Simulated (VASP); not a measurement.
# ReOs (P-6m2) in VASP: a series of runs

ReOs is run at these levels: PBEsol; tasks: single point.

Everything below comes from runs of VASP 6.6.1. Logs are shortened: lines on timing, memory, paths and dates and some standing lists are left out, and cuts for length are marked.

## 1. The cell of the first run

Symmetry: P-6m2, No. 187, hexagonal system. The conventional cell has a = 2.757 Å, b = 2.757 Å, c = 4.382 Å, α = 90.00°, β = 90.00°, γ = 120.00°. Within 3.6 Å of Re (site symmetry -6m2) lie 6 Os at 2.71 Å and 6 Re at 2.76 Å. Os (site symmetry -6m2) has 6 Re at 2.71 Å and 6 Os at 2.76 Å within 3.6 Å.

## 2. Single point, PBEsol, collinear spin, zero start

File INCAR:

```
SYSTEM = ReOs
  ALGO = Normal
  EDIFF = 1E-7
  ENCUT = 520
  GGA = PS
  ISIF = 2
  ISMEAR = -1
  ISPIN = 2
  LASPH = .TRUE.
  LCHARG = .FALSE.
  LMAXMIX = 4
  LORBIT = 11
  LREAL = .FALSE.
  LWAVE = .FALSE.
  MAGMOM = 0 0
  NBANDS = 18
  NELM = 150
  NUPDOWN = 0.0
  PREC = Accurate
  SIGMA = 0.05
```

File KPOINTS:

```
k-points
0
G
  14 14 8
  0 0 0
```

File POSCAR:

```
ReOs
1.0
    2.7573303527      0.0000000000      0.0000000000
   -1.3786651764      2.3879181321      0.0000000000
    0.0000000000      0.0000000000      4.3824281800
Re Os
1 1
Direct
    0.6666666667      0.3333333333      0.5000000000
    0.0000000000      0.0000000000      0.0000000000
```

Potentials or basis: VASP PAW PBE potentials, release 64 (Re, Os).

Started as:

```console
$ cat potpaw_PBE.64/Re/POTCAR potpaw_PBE.64/Os/POTCAR > POTCAR
$ mpirun -np 1 vasp_std > vasp.out
```

OUTCAR:

```text
SYSTEM = ReOs
   EDIFF = 1E-7
   ENCUT = 520
   GGA = PS
   ISIF = 2
   ISMEAR = -1
   ISPIN = 2
   LASPH = .TRUE.
   LORBIT = 11
   LREAL = .FALSE.
   NELM = 150
   NUPDOWN = 0.0
   PREC = Accurate

 ion  position               nearest neighbor table
   1  0.667  0.333  0.500-   2 2.71   2 2.71   2 2.71   2 2.71   2 2.71   2 2.71
   2  0.000  0.000  0.000-   1 2.71   1 2.71   1 2.71   1 2.71   1 2.71   1 2.71

  LATTYP: Found a hexagonal cell.
 ALAT       =     2.7573303527
 C/A-ratio  =     1.5893736402

  Lattice vectors:

 A1 = (   2.7573303527,   0.0000000000,   0.0000000000)
 A2 = (  -1.3786651764,   2.3879181321,   0.0000000000)
 A3 = (   0.0000000000,   0.0000000000,   4.3824281800)

Analysis of symmetry for initial positions (statically):
=====================================================================
 Subroutine PRICEL returns:
 Original cell was already a primitive cell.

 Routine SETGRP: Setting up the symmetry group for a
 hexagonal supercell.

 Subroutine GETGRP returns: Found 12 space group operations
 (whereof 12 operations were pure point group operations)
 out of a pool of 24 trial point group operations.

The static configuration has the point symmetry D_3h.

Analysis of symmetry for dynamics (positions and initial velocities):
=====================================================================
 Subroutine PRICEL returns:
 Original cell was already a primitive cell.

 Routine SETGRP: Setting up the symmetry group for a
 hexagonal supercell.

 Subroutine GETGRP returns: Found 12 space group operations
 (whereof 12 operations were pure point group operations)
 out of a pool of 24 trial point group operations.

The dynamic configuration has the point symmetry D_3h.

Analysis of structural, dynamic, and magnetic symmetry:
=====================================================================
 Subroutine PRICEL returns:
 Original cell was already a primitive cell.

 Routine SETGRP: Setting up the symmetry group for a
 hexagonal supercell.

 Subroutine GETGRP returns: Found 12 space group operations
 (whereof 12 operations were pure point group operations)
 out of a pool of 24 trial point group operations.

The overall configuration has the point symmetry D_3h.

 Subroutine INISYM returns: Found 12 space group operations
 (whereof 12 operations are pure point group operations),
 and found     1 'primitive' translations

----------------------------------------------------------------------------------------

                                     Primitive cell

  volume of cell :      28.8551

  direct lattice vectors                    reciprocal lattice vectors
     2.757330353  0.000000000  0.000000000     0.362669638  0.209387413  0.000000000
    -1.378665176  2.387918132  0.000000000     0.000000000  0.418774826  0.000000000
     0.000000000  0.000000000  4.382428180     0.000000000  0.000000000  0.228184002

  length of vectors
     2.757330353  2.757330353  4.382428180     0.418774826  0.418774826  0.228184002

  position of ions in fractional coordinates (direct lattice)
     0.666666667  0.333333333  0.500000000
     0.000000000  0.000000000  0.000000000

  ion indices of the primitive-cell ions
   primitive index   ion index
                 1           1
                 2           2

----------------------------------------------------------------------------------------

 KPOINTS: k-points

Automatic generation of k-mesh.
 Grid dimensions read from file:
 generate k-points for:   14   14    8

 Generating k-lattice:

  Cartesian coordinates                     Fractional coordinates (reciprocal lattice)
     0.025904974  0.014956244  0.000000000     0.071428571  0.000000000  0.000000000
     0.000000000  0.029912488  0.000000000     0.000000000  0.071428571  0.000000000
     0.000000000  0.000000000  0.028523000     0.000000000  0.000000000  0.125000000

  Length of vectors
     0.029912488  0.029912488  0.028523000

  Shift w.r.t. Gamma in fractional coordinates (k-lattice)
     0.000000000  0.000000000  0.000000000

 Subroutine IBZKPT returns following result:
 ===========================================

 Found    120 irreducible k-points:

 Following reciprocal coordinates:
            Coordinates               Weight
  0.000000  0.000000  0.000000      1.000000
  0.071429  0.000000  0.000000      6.000000
  0.142857  0.000000  0.000000      6.000000
  0.214286  0.000000  0.000000      6.000000
  0.285714  0.000000  0.000000      6.000000
  0.357143  0.000000  0.000000      6.000000
[... 16 lines left out ...]
  0.285714  0.285714  0.000000      6.000000
  0.357143  0.285714  0.000000      6.000000
 [... further k-points ...]
   k-points           NKPTS =    120   k-points in BZ     NKDIM =    120   number of bands    NBANDS=     18
   number of dos      NEDOS =    301   number of ions     NIONS =      2
   total plane-waves  NPLWV =  20736
   dimension x,y,z NGX =    24 NGY =   24 NGZ =   36
   dimension x,y,z NGXF=    48 NGYF=   48 NGZF=   72
   ions per type =               1   1
   NGX,Y,Z   is equivalent  to a cutoff of  14.47, 14.47, 13.66 a.u.
   NGXF,Y,Z  is equivalent  to a cutoff of  28.94, 28.94, 27.31 a.u.
 SYSTEM =  ReOs
   PREC   = accura    normal or accurate (medium, high low for compatibility)
   ISTART =      0    job   : 0-new  1-cont  2-samecut
   ICHARG =      2    charge: 1-file 2-atom 10-const
   ISPIN  =      2    spin polarized calculation?
   LNONCOLLINEAR =      F non collinear calculations
   LSORBIT =      F    spin-orbit coupling
   LASPH  =      T    aspherical Exc in radial PAW
   ENCUT  =  520.0 eV  38.22 Ry    6.18 a.u.   5.13  5.13  8.15*2*pi/ulx,y,z
   NELM   =    150;   NELMIN=  2; NELMDL= -5     # of ELM steps
   EDIFF  = 0.1E-06   stopping-criterion for ELM
   LREAL  =      F    real-space projection
   EDIFFG = 0.1E-05   stopping-criterion for IOM
   NSW    =      0    number of steps for IOM
   IBRION =     -1    ionic relax: 0-MD 1-quasi-New 2-CG
   NFREE  =      0    steps in history (QN), initial steepest desc. (CG)
   ISIF   =      2    stress and relaxation
   ISYM   =      2    0-nonsym 1-usesym 2-fastsym
   POTIM  = 0.5000    time-step for ionic-motion
   TEBEG  =    0.0;   TEEND  =   0.0 temperature during run
   PSTRESS=    0.0 pullay stress
   NELECT =      15.0000    total number of electrons
   NUPDOWN=       0.0000    fix difference up-down
   EMIN   =  10.00;   EMAX   =-10.00  energy-range for DOS
   EFERMI =   0.00;   METHOD = LEGACY
   ISMEAR =    -1;   SIGMA  =   0.05  broadening in eV -4-tet -1-fermi 0-gaus
   EFERMI_NEDOS =   21; number of points for ismear=-14 and -15
   IALGO  =     38    algorithm
   IMIX   =      4    mixing-type and parameters
     AMIX     =   0.40;   BMIX     =  1.00
     AMIX_MAG =   1.60;   BMIX_MAG =  1.00
  volume/ion in A,a.u.               =      14.43        97.36
  Fermi-wavevector in a.u.,A,eV,Ry     =   1.316328  2.487500 23.575091  1.732720
  Thomas-Fermi vector in A             =   2.446448
   LORBIT       =     11    0 simple, 1 ext, 2 COOP (PROOUT), +10 PAW based schemes
   GGA     = PS    functional components
   LHFCALC =     F    Hartree Fock is set to
   AEXX    =    0.0000 exact exchange contribution
   IVDW    =     0    specifies the selected vdW correction
   LEPSILON=     F    determine dielectric tensor
   LRPA    =     F    only Hartree local field effects (RPA)
 spin polarized calculation
  energy-cutoff  :      520.00
  volume of cell :       28.86
 maximum number of plane-waves:       808
 NGX is ok and might be reduce to    24
   NGX = 11   NGY = 11   NGZ = 17

 number of electron      15.0000000 magnetization       0.0000000

 number of electron      15.0000000 magnetization      -0.0000000

 Free energy of the ion-electron system (eV)
  ---------------------------------------------------
  ext. energy  EPLUGINS =         0.00000000
  ---------------------------------------------------
  free energy    TOTEN  =       -25.77217754 eV

  energy without entropy =      -25.75764471  energy(sigma->0) =      -25.76491113

 E-fermi :   8.4288     XC(G=0): -13.9548

 val. band max:        8.4284696684   @ k =   0.2857   0.2143   0.3750
 cond. band min:       8.4397524616   @ k =   0.2857   0.2857   0.3750
 fundamental gap:      0.0112827932
 Fermi energy:         8.4287548102

 spin component 1

 k-point     1 :       0.0000    0.0000    0.0000
  band No.  band energies     occupation
      1      -1.9751      1.00000
      2       1.2390      1.00000
      3       5.9215      1.00000
      4       5.9215      1.00000
      5       6.2933      1.00000
      6       7.1295      1.00000
[... 10 lines left out ...]
     17      30.9195      0.00000
     18      31.2205      0.00000

 k-point     2 :       0.0714    0.0000    0.0000
  band No.  band energies     occupation
      1      -1.7696      1.00000
      2       1.4253      1.00000
      3       5.5731      1.00000
      4       6.0986      1.00000
      5       6.5382      1.00000
      6       7.0420      1.00000
[... 10 lines left out ...]
     17      29.3680      0.00000
     18      29.8721      0.00000

 k-point     3 :       0.1429    0.0000    0.0000
  band No.  band energies     occupation
      1      -1.1814      1.00000
      2       1.9193      1.00000
      3       5.0417      1.00000
      4       6.1840      1.00000
      5       6.4727      1.00000
      6       6.6172      1.00000
[... 412 lines left out ...]
 k-point    23 :       0.2857    0.2857    0.0000
  band No.  band energies     occupation
      1       2.6397      1.00000
      2       3.2497      1.00000
      3       3.7540      1.00000
      4       4.2450      1.00000
      5       5.3166      1.00000
      6       6.1682      1.00000
[... 10 lines left out ...]
     17      24.6978      0.00000
     18      25.8711      0.00000

 k-point    24 :       0.3571    0.2857    0.0000
  band No.  band energies     occupation
      1       2.5679      1.00000
      2       3.4632      1.00000
      3       3.6736      1.00000
      4       4.4786      1.00000
      5       5.3726      1.00000
      6       5.9905      1.00000
[... 10 lines left out ...]
     17      24.8132      0.00000
     18      24.8245      0.00000

 [... further k-points ...]

 spin component 2

 k-point     1 :       0.0000    0.0000    0.0000
  band No.  band energies     occupation
      1      -1.9752      1.00000
      2       1.2390      1.00000
      3       5.9215      1.00000
      4       5.9215      1.00000
      5       6.2933      1.00000
      6       7.1295      1.00000
[... 10 lines left out ...]
     17      30.9375      0.00000
     18      31.0175      0.00000

 k-point     2 :       0.0714    0.0000    0.0000
  band No.  band energies     occupation
      1      -1.7696      1.00000
      2       1.4253      1.00000
      3       5.5731      1.00000
      4       6.0986      1.00000
      5       6.5382      1.00000
      6       7.0420      1.00000
[... 10 lines left out ...]
     17      29.3243      0.00000
     18      30.0354      0.00000

 k-point     3 :       0.1429    0.0000    0.0000
  band No.  band energies     occupation
      1      -1.1814      1.00000
      2       1.9193      1.00000
      3       5.0417      1.00000
      4       6.1841      1.00000
      5       6.4727      1.00000
      6       6.6172      1.00000
[... 412 lines left out ...]
 k-point    23 :       0.2857    0.2857    0.0000
  band No.  band energies     occupation
      1       2.6397      1.00000
      2       3.2497      1.00000
      3       3.7540      1.00000
      4       4.2450      1.00000
      5       5.3166      1.00000
      6       6.1682      1.00000
[... 10 lines left out ...]
     17      24.6983      0.00000
     18      25.8853      0.00000

 k-point    24 :       0.3571    0.2857    0.0000
  band No.  band energies     occupation
      1       2.5679      1.00000
      2       3.4632      1.00000
      3       3.6736      1.00000
      4       4.4786      1.00000
      5       5.3726      1.00000
      6       5.9905      1.00000
[... 10 lines left out ...]
     17      24.8126      0.00000
     18      24.8479      0.00000

 [... further k-points ...]
[... 5 lines left out ...]
  --------------------------------------------------------------------------------------
  -------------------------------------------------------------------------------------
  Total       -1.0893181     -1.0893181     -1.3183991      0.0000000      0.0000000      0.0000000
  in kB      -60.4842450    -60.4842450    -73.2039387      0.0000000      0.0000000      0.0000000
  external PRESSURE =     -64.7241429 kB  Pullay stress =       0.0000000 kB

 VOLUME and BASIS-vectors are now :
 -----------------------------------------------------------------------------
  energy-cutoff  :      520.00
  volume of cell :       28.86
      direct lattice vectors                 reciprocal lattice vectors
     2.757330353  0.000000000  0.000000000     0.362669638  0.209387413  0.000000000
    -1.378665176  2.387918132  0.000000000     0.000000000  0.418774826  0.000000000
     0.000000000  0.000000000  4.382428180     0.000000000  0.000000000  0.228184002

 POSITION                                       TOTAL-FORCE (eV/Angst)
 -----------------------------------------------------------------------------------
      1.37867      0.79597      2.19121        -0.000000     -0.000000      0.000000
      0.00000      0.00000      0.00000         0.000000      0.000000      0.000000
 -----------------------------------------------------------------------------------
    total drift:                               -0.000000      0.000000      0.000000

  FREE ENERGIE OF THE ION-ELECTRON SYSTEM (eV)
  ---------------------------------------------------
  free  energy   TOTEN  =       -25.7721775439 eV

  energy  without entropy=      -25.7576447089  energy(sigma->0) =      -25.76491113

 total charge

# of ion       s       p       d       tot
------------------------------------------
    1        0.619   0.694   4.835   6.148
    2        0.662   0.769   6.021   7.452
--------------------------------------------------
tot          1.281   1.463  10.856  13.599

 magnetization (x)

# of ion       s       p       d       tot
------------------------------------------
    1        0.000  -0.000   0.000   0.000
    2       -0.000  -0.000  -0.000  -0.000
--------------------------------------------------
tot         -0.000  -0.000   0.000  -0.000
```

Wall time 3.6 min (1 thread of Oxide Virtual Turin-like, shared host); peak memory 0.21 GiB.

What came out:

```yaml
Free_energy: -25.7722 eV
Pressure: -6.5 GPa
Net_moment: 0.00 μB per cell
Valence_electrons_inside_the_program's_atomic_spheres: Re 6.15; Os 7.45
```

Stress tensor (GPa, compression positive):
```
-6.05  0.00  0.00
 0.00 -6.05  0.00
 0.00  0.00 -7.32
```

Caveat: the cell stands under tension; the PAW data sets were made with another functional, which shifts forces and pressure a little; spin-orbit coupling is left out, which moves the levels of the heavy elements; the total moment is fixed, so each spin has its own Fermi level.

[end of part 1 of 2]
